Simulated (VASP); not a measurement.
# NaF (Villiaumite) (Fm-3m) in VASP: single point with BLYP

Aim: the single point of NaF (Villiaumite) with BLYP.

Everything below comes from runs of VASP 6.6.1. Logs are shortened: lines on timing, memory, paths and dates and some standing lists are left out, and cuts for length are marked.

### 1 Starting point

Symmetry: Fm-3m, No. 225, cubic system. The conventional cell has a = 4.620 Å, b = 4.620 Å, c = 4.620 Å, α = 90.00°, β = 90.00°, γ = 90.00°. Na (site symmetry m-3m) is surrounded by 6 F at 2.31 Å. F (site symmetry m-3m) has 6 Na at 2.31 Å as nearest neighbours.

### 2 Single point, BLYP

File INCAR:

```
AGGAC = 1.0
AGGAX = 1.0
ALDAC = 0.0
ALDAX = 1.0
ALGO = Normal
EDIFF = 1E-6
ENCUT = 520
GGA = B5
ISIF = 2
ISMEAR = 0
LASPH = T
LCHARG = T
LELF = T
LREAL = F
LVHAR = T
LWAVE = F
NBANDS = 14
NELM = 60
PREC = Accurate
SIGMA = 0.02
```

File KPOINTS:

```
k-points
0
Gamma
  8 8 8
```

File POSCAR:

```
NaF
1.0
    0.0000000000      2.3100000000      2.3100000000
    2.3100000000      0.0000000000      2.3100000000
    2.3100000000      2.3100000000      0.0000000000
Na F
1 1
Direct
    0.0000000000      0.0000000000      0.0000000000
    0.5000000000      0.5000000000      0.5000000000
```

Potentials or basis: VASP PAW PBE potentials, release 64 (Na_pv, F).

Started as:

```
$ cat potpaw_PBE.64/Na_pv/POTCAR potpaw_PBE.64/F/POTCAR > POTCAR
$ mpirun -np 1 vasp_std > vasp.out
```

OUTCAR:

```text
EDIFF = 1E-6
   ENCUT = 520
   GGA = B5
   ISIF = 2
   ISMEAR = 0
   LASPH = T
   LREAL = F
   NELM = 60
   PREC = Accurate

 ion  position               nearest neighbor table
   1  0.000  0.000  0.000-   2 2.31   2 2.31   2 2.31   2 2.31   2 2.31   2 2.31
   2  0.500  0.500  0.500-   1 2.31   1 2.31   1 2.31   1 2.31   1 2.31   1 2.31

  LATTYP: Found a face centered cubic cell.
 ALAT       =     4.6200000000

  Lattice vectors:

 A1 = (   0.0000000000,   2.3100000000,   2.3100000000)
 A2 = (   2.3100000000,   0.0000000000,   2.3100000000)
 A3 = (   2.3100000000,   2.3100000000,   0.0000000000)

Analysis of symmetry for initial positions (statically):
=====================================================================
 Subroutine PRICEL returns:
 Original cell was already a primitive cell.

 Routine SETGRP: Setting up the symmetry group for a
 face centered cubic supercell.

 Subroutine GETGRP returns: Found 48 space group operations
 (whereof 48 operations were pure point group operations)
 out of a pool of 48 trial point group operations.

The static configuration has the point symmetry O_h .

Analysis of symmetry for dynamics (positions and initial velocities):
=====================================================================
 Subroutine PRICEL returns:
 Original cell was already a primitive cell.

 Routine SETGRP: Setting up the symmetry group for a
 face centered cubic supercell.

 Subroutine GETGRP returns: Found 48 space group operations
 (whereof 48 operations were pure point group operations)
 out of a pool of 48 trial point group operations.

The dynamic configuration has the point symmetry O_h .

 Subroutine INISYM returns: Found 48 space group operations
 (whereof 48 operations are pure point group operations),
 and found     1 'primitive' translations

----------------------------------------------------------------------------------------

                                     Primitive cell

  volume of cell :      24.6528

  direct lattice vectors                    reciprocal lattice vectors
     0.000000000  2.310000000  2.310000000    -0.216450216  0.216450216  0.216450216
     2.310000000  0.000000000  2.310000000     0.216450216 -0.216450216  0.216450216
     2.310000000  2.310000000  0.000000000     0.216450216  0.216450216 -0.216450216

  length of vectors
     3.266833329  3.266833329  3.266833329     0.374902772  0.374902772  0.374902772

[... 85 lines left out ...]
   NFREE  =      0    steps in history (QN), initial steepest desc. (CG)
   ISIF   =      2    stress and relaxation
   ISYM   =      2    0-nonsym 1-usesym 2-fastsym
   POTIM  = 0.5000    time-step for ionic-motion
   TEBEG  =    0.0;   TEEND  =   0.0 temperature during run
   PSTRESS=    0.0 pullay stress
   NELECT =      14.0000    total number of electrons
   NUPDOWN=      -1.0000    fix difference up-down
   EMIN   =  10.00;   EMAX   =-10.00  energy-range for DOS
   EFERMI =   0.00;   METHOD = LEGACY
   ISMEAR =     0;   SIGMA  =   0.02  broadening in eV -4-tet -1-fermi 0-gaus
   EFERMI_NEDOS =   21; number of points for ismear=-14 and -15
   IALGO  =     38    algorithm
   IMIX   =      4    mixing-type and parameters
     AMIX     =   0.40;   BMIX     =  1.00
     AMIX_MAG =   1.60;   BMIX_MAG =  1.00
  volume/ion in A,a.u.               =      12.33        83.18
  Fermi-wavevector in a.u.,A,eV,Ry     =   1.355696  2.561893 25.006293  1.837911
  Thomas-Fermi vector in A             =   2.482761
   LORBIT       =      0    0 simple, 1 ext, 2 COOP (PROOUT), +10 PAW based schemes
   GGA     = B5    functional components
   LHFCALC =     F    Hartree Fock is set to
   AEXX    =    0.0000 exact exchange contribution
   IVDW    =     0    specifies the selected vdW correction
   LEPSILON=     F    determine dielectric tensor
   LRPA    =     F    only Hartree local field effects (RPA)
 non-spin polarized calculation
 Gauss-broadening in eV      SIGMA  =   0.02
  energy-cutoff  :      520.00
  volume of cell :       24.65
 maximum number of plane-waves:       684
   NGX = 13   NGY = 13   NGZ = 13

 number of electron      13.9999985 magnetization

 Free energy of the ion-electron system (eV)
  ---------------------------------------------------
  ext. energy  EPLUGINS =         0.00000000
  ---------------------------------------------------
  free energy    TOTEN  =        -8.39642105 eV

  energy without entropy =       -8.39642105  energy(sigma->0) =       -8.39642105

 E-fermi :  -1.7202     XC(G=0):  -9.0449

 val. band max:       -1.9198593616   @ k =   0.0000   0.0000   0.0000
 cond. band min:       4.5164102511   @ k =   0.0000   0.0000   0.0000
 fundamental gap:      6.4362696126
 Fermi energy:        -1.7202066976

 k-point     1 :       0.0000    0.0000    0.0000
  band No.  band energies     occupation
      1     -20.9725      2.00000
      2     -20.9591      2.00000
      3     -20.9591      2.00000
      4     -20.9591      2.00000
      5      -1.9199      2.00000
      6      -1.9199      2.00000
      7      -1.9199      2.00000
      8       4.5164      0.00000
      9      17.1226      0.00000
     10      17.1226      0.00000
     11      17.1226      0.00000
     12      20.4369      0.00000
     13      22.1241      0.00000
     14      22.1241      0.00000
[... 377 lines left out ...]
      1     -21.5785      2.00000
      2     -21.0146      2.00000
      3     -20.9904      2.00000
      4     -20.1819      2.00000
      5      -3.2356      2.00000
      6      -2.4999      2.00000
      7      -2.2616      2.00000
      8      10.0438      0.00000
      9      10.9556      0.00000
     10      15.2610      0.00000
     11      17.1235      0.00000
     12      20.3200      0.00000
     13      21.3908      0.00000
     14      26.1661      0.00000

 [... further k-points ...]
[... 5 lines left out ...]
  --------------------------------------------------------------------------------------
  -------------------------------------------------------------------------------------
  Total        0.4419657      0.4419657      0.4419657      0.0000000      0.0000000      0.0000000
  in kB       28.7232242     28.7232242     28.7232242      0.0000000      0.0000000      0.0000000
  external PRESSURE =      28.7232242 kB  Pullay stress =       0.0000000 kB

 VOLUME and BASIS-vectors are now :
 -----------------------------------------------------------------------------
  energy-cutoff  :      520.00
  volume of cell :       24.65
      direct lattice vectors                 reciprocal lattice vectors
     0.000000000  2.310000000  2.310000000    -0.216450216  0.216450216  0.216450216
     2.310000000  0.000000000  2.310000000     0.216450216 -0.216450216  0.216450216
     2.310000000  2.310000000  0.000000000     0.216450216  0.216450216 -0.216450216

 POSITION                                       TOTAL-FORCE (eV/Angst)
 -----------------------------------------------------------------------------------
      0.00000      0.00000      0.00000         0.000000     -0.000000      0.000000
      2.31000      2.31000      2.31000        -0.000000      0.000000     -0.000000
 -----------------------------------------------------------------------------------
    total drift:                                0.000000     -0.000000      0.000000

  FREE ENERGIE OF THE ION-ELECTRON SYSTEM (eV)
  ---------------------------------------------------
  free  energy   TOTEN  =        -8.3964210499 eV

  energy  without entropy=       -8.3964210499  energy(sigma->0) =       -8.39642105
```

Run time: 13 s. Hardware: 1 thread of Intel Xeon Platinum 8488C (Sapphire Rapids), shared host; peak memory 0.13 GiB.

What came out:

- Free energy: -8.3964 eV
- Pressure: 2.9 GPa
- Band gap on the k mesh: 6.44 eV, direct

Levels at points of the mesh, in eV from the valence-band top:
| k point | band 3 | band 4 | band 5 | band 6 | band 7 | band 8 | band 9 | band 10 | band 11 | band 12 |
| --- | --- | --- | --- | --- | --- | --- | --- | --- | --- | --- |
| (0.00, 0.00, 0.00) | -19.04 | -19.04 | 0.00 | 0.00 | 0.00 | 6.44 | 19.04 | 19.04 | 19.04 | 22.36 |
| (0.50, 0.00, 0.00) | -19.05 | -18.12 | -1.60 | -0.26 | -0.26 | 10.95 | 12.62 | 20.15 | 20.15 | 22.99 |
| (0.50, 0.50, 0.00) | -19.09 | -18.79 | -1.27 | -0.41 | -0.41 | 13.36 | 13.52 | 13.62 | 19.83 | 19.83 |

Caveat: the PAW data sets were made with another functional, which shifts forces and pressure a little.
